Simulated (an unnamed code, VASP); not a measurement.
**BAs in two plane-wave programs**

Wanted: the spread between two codes on one cell, functional and k mesh.

Main program and level: unnamed code; plane waves, with VASP 6.6.1 beside it; single point at PBEsol.

**1. Set-up**

The structure is cubic, space group F-43m (No. 216). The conventional cell has a = 4.777 Å, b = 4.777 Å, c = 4.777 Å, α = 90.00°, β = 90.00°, γ = 90.00°. As has 4 B at 2.07 Å nearest. Nearest to B lie 4 As at 2.07 Å. Farther neighbours are not listed.

**2. The unnamed code: single point, PBEsol**

The unnamed code runs on its default PAW (the set named soft_2) files.

A single point gives forces, pressure and levels at one fixed geometry, so differences don't come from the geometry; what else differs is listed under the comparison.

The input, input.yaml:

```yaml
crystal:
  lattice:
    - [0.0, 2.3885, 2.3885]
    - [2.3885, 0.0, 2.3885]
    - [2.3885, 2.3885, 0.0]
  atoms:
    - { symbol: As, position: [0.75, 0.75, 0.75] }
    - { symbol: B, position: [0.0, 0.0, 0.0] }
hamiltonian:
  xc: pbesol
  pseudopotentials: { kind: paw }
kpoints:
  mp_grid: { grid: [8, 8, 8] }
scf:
  occupations: { method: gaussian, width: 0.05 }
  n_extra_bands: 4
output:
  forces: true
  stress: true
  eigenvalues: true
  write_density: true
  write_potential: true
  elf: true
  volumetric_format: npy
```

Run with:

```console
$ dft run input.yaml --threads 2 --pin off --max-ram 4608MiB --backend cpu --events-out ev --progress --plain --runs-dir out
```

Numbers of over 12 decimals in the logs are rounded to 6 here.

The program printed:

```text
scf.n_extra_bands = 4 over 9 filled bands (N_el = 18.0): the run solves 13 bands
Engine: dft, x86_64-unknown-linux-gnu
Pseudopotentials: kind: paw
Pseudopotential: As, paw, valence charge 15, recommended cutoff 420 eV (normal), As.paw
Pseudopotential: B, paw, valence charge 3, recommended cutoff 420 eV (normal), B.paw
Functional definition: PBEsol
  exchange = pbesol_x
  correlation = pbesol_c
Crystal: 2 atoms, lattice volume = 27.252 Å³
Basis set: ecut = 420 eV, 531 PW (Γ), exchange–correlation on 48×48×48 points (8 copies of the dense FFT grid, shifted against one another)
Bands: 13, of which v1, the nominal top of the filled ones, is band 9 counted from 1 (8 counted from 0)
Symmetry: 24 space group operations
Space group: F-43m (ITA 216), of the structure as read, at distance tolerance 3.0e-5 Å
k-points: 29 of 512 (time reversal used)
Non-local potential: As, projectors of the file, l = 0: 2, l = 1: 2, l = 2: 3, l = 3: 1
Non-local potential: B, projectors of the file, l = 0: 2, l = 1: 2, l = 2: 1
PAW form: soft (Blöchl's): semilocal exchange-correlation on the pseudo side does not see the compensation charge
PAW frozen core: As, regenerated for the run's functional, and the local potential with it (the file was generated under x = pbe(κ = 0.804, μ = 0.219515), c = pbe(β = 0.066725))
PAW frozen core: B, regenerated for the run's functional, and the local potential with it (the file was generated under x = pbe(κ = 0.804, μ = 0.219515), c = pbe(β = 0.066725))
PAW one-centre angular grid: As, 590 points (default); XC on 64 Gauss nodes
PAW one-centre angular grid: B, 110 points (default); XC on 64 Gauss nodes
Initial density: superposition of atomic densities (neutral atoms: chi_scale 0, normalization atom), corrected by the library's trained network
Initial wavefunctions: pseudopotential atomic-orbital guess
Functional: x = pbesol(κ = 0.804, μ = 0.123457), c = pbesol(β = 0.046)
SCF iter   1: F=—  HF=-4965.767457 eV  |F-HF|=—  |Δ(HF+E_count)|=         —  Δρ=4.72e-3  dr2=8.39e-3  ethr=1.77e-3  ⟨swp⟩=5.5  Hψ=2122  notcnv=0
preconditioner: auto → none  [insulator: Δε(μ)=1.075 eV  Ē_g=12.380 eV  σ=0.050 eV  W_gap=1.00  n_scr=8 (ndim 8)  ℏωp=20.1 eV  f_vac=0.001  D(μ)=0.00/eV (n_scr^D=0)  ε∞_Penn≈3.6]
SCF iter   2: F=—  HF=-4965.764793 eV  |F-HF|=—  |Δ(HF+E_count)|=   2.66e-3  Δρ=1.00e-3  dr2=3.30e-4  ethr=4.66e-5  ⟨swp⟩=2.1  Hψ=750  notcnv=0
SCF iter   3: F=—  HF=-4965.764699 eV  |F-HF|=—  |Δ(HF+E_count)|=   9.38e-5  Δρ=3.82e-4  dr2=3.00e-5  ethr=1.84e-6  ⟨swp⟩=2.0  Hψ=638  notcnv=0
SCF iter   4: F=—  HF=-4965.764711 eV  |F-HF|=—  |Δ(HF+E_count)|=   1.16e-5  Δρ=1.61e-4  dr2=4.07e-6  ethr=1.66e-7  ⟨swp⟩=2.0  Hψ=486  notcnv=0
iter 5 did not close the SCF: its close was put off for the readings that it lacked (scf_convergence_deferred on its scf_iter line)
SCF iter   5: F=-4965.764714 eV  HF=-4965.764714 eV  |F-HF|=1.18e-7  |Δ(HF+E_count)|=   3.64e-6  Δρ=2.61e-5  dr2=8.31e-8  ethr=2.26e-8  ⟨swp⟩=2.0  Hψ=484  notcnv=0
SCF iter   6: F=-4965.764714 eV  HF=-4965.764714 eV  |F-HF|=4.34e-10  |Δ(HF+E_count)|=   1.26e-7  Δρ=1.38e-6  dr2=2.47e-10  ethr=4.62e-10  ⟨swp⟩=4.9  Hψ=1834  notcnv=0
SCF 1 converged in 6 iterations: F = -4965.764714 eV  dr2 = 2.47e-10
  greatest PAW one-centre occupation: 0.999 electrons in one spin orbital (limit 2), on the As atom at site 0 (counted from 0), in its partial waves of l = 2
SCF converged after 6 iterations
Free energy (F): -4965.764714 eV
Harris-Foulkes:  -4965.764714 eV  (|F-HF|=4.34e-10)
Internal energy: -4965.764714 eV  (E = F + TS)
E sigma→0 (E₀):  -4965.764714 eV
Fermi energy:    11.585135 eV
--- Per-component energies (eV) ---
  E_band       = -212.161798
  E_kinetic    = 151.846536
  E_local      = -1696.387561  (includes V_loc(G=0)·N_el)
  E_nonlocal   = -655.503092
  E_hartree    = 939.756687
  E_xc         = -110.669748
  E_vxc        = -117.471257  (∫ρ·V_xc dr)
  E_paw        = -1870.013686  (= ΣΔE_a)
  E_vpaw       = 225.840066  (= ΣTr[D̂ρ^β])
  E_aug_tail   = 0.000007  (compensation charges beyond the density's cutoff)
  E_ewald      = -1725.774997
  E_core_change = 0.981140  (= ΣΔE_core)
  E_smearing   = -0.000000  (= −TS)
  E_closure    = 0.000000  (closes the sum)
  Σ components = -4965.764714   (vs F -4965.764714, Δ=0.00e0)
--- Forces (eV/Å), atoms counted from 1 ---
  atom   1  As     0.00000000     0.00000000    -0.00000000
  atom   2  B     -0.00000000     0.00000000    -0.00000000
  max |Σ_I F_I| component: 5.54e-16 eV/Å
--- Stress (GPa, compression-positive) ---
       -0.796922       0.000000      -0.000000
        0.000000      -0.796922       0.000000
       -0.000000       0.000000      -0.796922
  P = ⅓ Tr σ = -0.7969 GPa (-7.969 kbar)
--- Band table (eV; the first three rows and the last of 29) ---
  k-point 0: bands = [... 5 lower, -4.4014, 11.0355, 11.0355, 11.0355, 14.2788, 14.2788, 14.2788, 15.6943]
  k-point 1: bands = [... 5 lower, -4.1448, 9.0587, 10.5941, 10.5941, 14.3885, 14.8597, 14.8597, 16.9700]
  k-point 2: bands = [... 5 lower, -3.3975, 6.0762, 9.8816, 9.8816, 14.0552, 15.6577, 15.6577, 18.8835]
  k-point 28: bands = [... 5 lower, -0.0553, 3.0008, 5.4991, 5.7963, 16.2210, 16.9413, 17.7156, 18.0505]
```

Wall time 0.66 s (2 threads of Intel Xeon 6975P-C (Granite Rapids), shared host); peak memory 0.33 GiB.

The run ends at a pressure of -0.80 GPa.

**3. VASP: single point, PBEsol**

The same cell, functional, mesh and smearing now go to VASP, with its own data sets and cutoff.

Lines of VASP's logs that name or quote its potential files are left out.

The input, INCAR:

```
SYSTEM = BAs
PREC = Accurate
ENCUT = 420
EDIFF = 1E-05
NELM = 100
ISMEAR = 0
SIGMA = 0.05
LREAL = .FALSE.
ALGO = Normal
GGA = PS
NBANDS = 10
LORBIT = 11
LWAVE = .FALSE.
LCHARG = .FALSE.
KPAR = 2
```

The input, POSCAR:

```
BAs
1.0
    0.0000000000      2.3885000000      2.3885000000
    2.3885000000      0.0000000000      2.3885000000
    2.3885000000      2.3885000000      0.0000000000
As B
1 1
Direct
    0.7500000000      0.7500000000      0.7500000000
    0.0000000000      0.0000000000      0.0000000000
```

The input, KPOINTS:

```
Automatic mesh
0
Gamma
8 8 8
0 0 0
```

The projector-augmented-wave data sets are As and B (PBE family, release 64).

Run with:

```console
$ mpirun -np 2 vasp_std
```

The program printed:

```text
[banner, memory and clock lines left out]
running    2 mpi-ranks, on    1 nodes
 distrk:  each k-point on    1 cores,    2 groups
 distr:  one band on    1 cores,    1 groups

 POSCAR found type information on POSCAR AsB
 POSCAR found :  2 types and       2 ions
|                                                                             |
|               ----> ADVICE to this user running VASP <----                  |
|                                                                             |
|     You enforced a specific xc type in the INCAR file but a different       |
|     [... a line on the potential file left out ...]
|     I HOPE YOU KNOW WHAT YOU ARE DOING!                                     |
|                                                                             |

 LDA part: xc-table for (Slater+PW92), standard interpolation
 POSCAR, INCAR and KPOINTS ok, starting setup
 FFT: planning ... GRIDC
 FFT: planning ... GRID_SOFT
 FFT: planning ... GRID
 WAVECAR not read
 entering main loop
       N       E                     dE             d eps       ncg     rms          rms(c)
DAV:   1     0.779979581108E+01    0.77998E+01   -0.34367E+03   580   0.599E+02
DAV:   2    -0.123039498452E+02   -0.20104E+02   -0.19403E+02   780   0.962E+01
DAV:   3    -0.128080691513E+02   -0.50412E+00   -0.50356E+00   696   0.152E+01
DAV:   4    -0.128092154895E+02   -0.11463E-02   -0.11462E-02   706   0.837E-01
DAV:   5    -0.128092173717E+02   -0.18822E-05   -0.18822E-05   714   0.338E-02    0.483E+00
DAV:   6    -0.122754509663E+02    0.53377E+00   -0.14011E+00   618   0.508E+00    0.240E+00
DAV:   7    -0.122070197051E+02    0.68431E-01   -0.18435E-01   692   0.222E+00    0.925E-01
DAV:   8    -0.121978113273E+02    0.92084E-02   -0.19227E-02   638   0.789E-01    0.924E-02
DAV:   9    -0.121979403294E+02   -0.12900E-03   -0.62404E-04   656   0.162E-01    0.512E-02
DAV:  10    -0.121979990852E+02   -0.58756E-04   -0.96190E-05   638   0.602E-02    0.111E-02
DAV:  11    -0.121980015636E+02   -0.24784E-05   -0.18215E-06   416   0.107E-02
   1 F= -.12198002E+02 E0= -.12198002E+02  d E =-.136244E-16
```

Hardware: 2 MPI ranks of Intel Xeon 6975P-C (Granite Rapids), shared host.

OUTCAR, selected parts (step 3):

```text
ion  position               nearest neighbor table
   1  0.750  0.750  0.750-   2 2.07   2 2.07   2 2.07   2 2.07
   2  0.000  0.000  0.000-   1 2.07   1 2.07   1 2.07   1 2.07

  LATTYP: Found a face centered cubic cell.
 ALAT       =     4.7770000000

 Subroutine GETGRP returns: Found 24 space group operations
 (whereof 24 operations were pure point group operations)

The static configuration has the point symmetry T_d .

 Found     29 irreducible k-points:

   k-points           NKPTS =     29   k-points in BZ     NKDIM =     29   number of bands    NBANDS=     10

   dimension x,y,z NGX =    24 NGY =   24 NGZ =   24
   dimension x,y,z NGXF=    48 NGYF=   48 NGZF=   48

   ENCUT  =  420.0 eV  30.87 Ry    5.56 a.u.   5.64  5.64  5.64*2*pi/ulx,y,z

   NELECT =       8.0000    total number of electrons

 k-points in reciprocal lattice and weights: Automatic mesh
   0.00000000  0.00000000  0.00000000       0.002
   0.12500000  0.00000000  0.00000000       0.016
   0.25000000  0.00000000  0.00000000       0.016
   0.37500000  0.00000000  0.00000000       0.016
   0.50000000  0.00000000  0.00000000       0.008
   0.12500000  0.12500000  0.00000000       0.012
   0.25000000  0.12500000  0.00000000       0.047
   0.37500000  0.12500000  0.00000000       0.047
   0.50000000  0.12500000  0.00000000       0.047
[...]
-0.37500000  0.50000000  0.12500000       0.023
  -0.25000000  0.50000000  0.25000000       0.012

 average (electrostatic) potential at core
       1 -48.5817       2 -26.9131

 E-fermi :   6.3213

 k-point     1 :       0.0000    0.0000    0.0000
  band No.  band energies     occupation
      1      -9.3934      2.00000
      2       6.0469      2.00000
      3       6.0469      2.00000
      4       6.0469      2.00000
      5       9.2804      0.00000
      6       9.2804      0.00000
      7       9.2804      0.00000
      8      10.7259      0.00000
      9      15.3907      0.00000
    ...

 k-point     2 :       0.1250    0.0000    0.0000
  band No.  band energies     occupation
      1      -9.1368      2.00000
      2       4.0670      2.00000
      3       5.6037      2.00000
      4       5.6037      2.00000
      5       9.3978      0.00000
      6       9.8619      0.00000
      7       9.8619      0.00000
      8      11.9908      0.00000
      9      16.3560      0.00000
    ...

 k-point     3 :       0.2500    0.0000    0.0000
  band No.  band energies     occupation
      1      -8.3893      2.00000
      2       1.0793      2.00000
      3       4.8894      2.00000
      4       4.8894      2.00000
      5       9.0684      0.00000
      6      10.6573      0.00000
      7      10.6573      0.00000
      8      13.8905      0.00000
      9      17.1433      0.00000
    ...

  Total        0.0201715      0.0201715      0.0201715     -0.0000000     -0.0000000      0.0000000
  in kB        1.1858863      1.1858863      1.1858863     -0.0000000     -0.0000000      0.0000000
  external PRESSURE =       1.1858863 kB  Pullay stress =       0.0000000 kB

  energy-cutoff  :      420.00
  volume of cell :       27.25
      direct lattice vectors                 reciprocal lattice vectors
     0.000000000  2.388500000  2.388500000    -0.209336404  0.209336404  0.209336404
     2.388500000  0.000000000  2.388500000     0.209336404 -0.209336404  0.209336404
     2.388500000  2.388500000  0.000000000     0.209336404  0.209336404 -0.209336404

 POSITION                                       TOTAL-FORCE (eV/Angst)
 -----------------------------------------------------------------------------------
      3.58275      3.58275      3.58275         0.000000      0.000000      0.000000
      0.00000      0.00000      0.00000        -0.000000     -0.000000     -0.000000
 -----------------------------------------------------------------------------------
    total drift:                               -0.000000     -0.000000     -0.000000

  FREE ENERGIE OF THE ION-ELECTRON SYSTEM (eV)
  ---------------------------------------------------
  free  energy   TOTEN  =       -12.1980015636 eV

  energy  without entropy=      -12.1980015636  energy(sigma->0) =      -12.19800156

 total charge
# of ion       s       p       d       tot
------------------------------------------
    1        1.175   1.665   0.088   2.928
    2        0.654   1.170   0.000   1.824
--------------------------------------------------
tot          1.829   2.835   0.088   4.752

[... 3 further parts left out ...]
```

The run ends at a pressure of 0.12 GPa.

**4. Differences**

Known differences besides the potentials themselves: the data sets hold 18 valence electrons in the unnamed code (default PAW (the set named soft_2) files) and 8 in VASP; the unnamed code makes its cores anew for this functional, VASP keeps those of its PBE data sets; VASP leaves aspherical gradient terms in its spheres out (LASPH is not set), the unnamed code keeps them. Total energies have different zeros and are not compared.

Both answers:

```tsv
quantity	unnamed code	VASP	difference
pressure (GPa)	-0.80	0.12	-0.92
pressure without the unnamed code's Pulay correction (GPa)	-0.89	0.12	-1.01
gap on the k mesh (eV)	1.101	1.088	+0.013
```

A gap on the mesh is an upper bound, since the band edges may lie between its points. The unnamed code's pressure holds a Pulay correction of 0.09 GPa; VASP's holds none.

**5. Summary of results**

| Quantity | Value |
| --- | --- |
| difference in gap on the k mesh (single point, PBEsol) | 0.013 eV |
| difference in pressure (single point, PBEsol) | -0.92 GPa |

The difference in pressure is -0.92 GPa (single point, PBEsol), within the 1 GPa picked in this series as the mark of a large difference. 1 further run of this series is not shown here. Such differences can come from data sets, numerical settings and the points named under the comparisons, not from the functional's error against experiment.

[Lines on the potential files, build, host, timing and source positions are cut from VASP's logs without a mark.]

[Logs are printed without paths, hosts, clocks, repeated set-up lines and the standing remarks that a program may print on its own settings, such as how far it seeks lower states.]

[Hosts, paths, dates, database ids (printed as entryN), source tags and the programs' standing remarks are cut or masked in the printed files.]
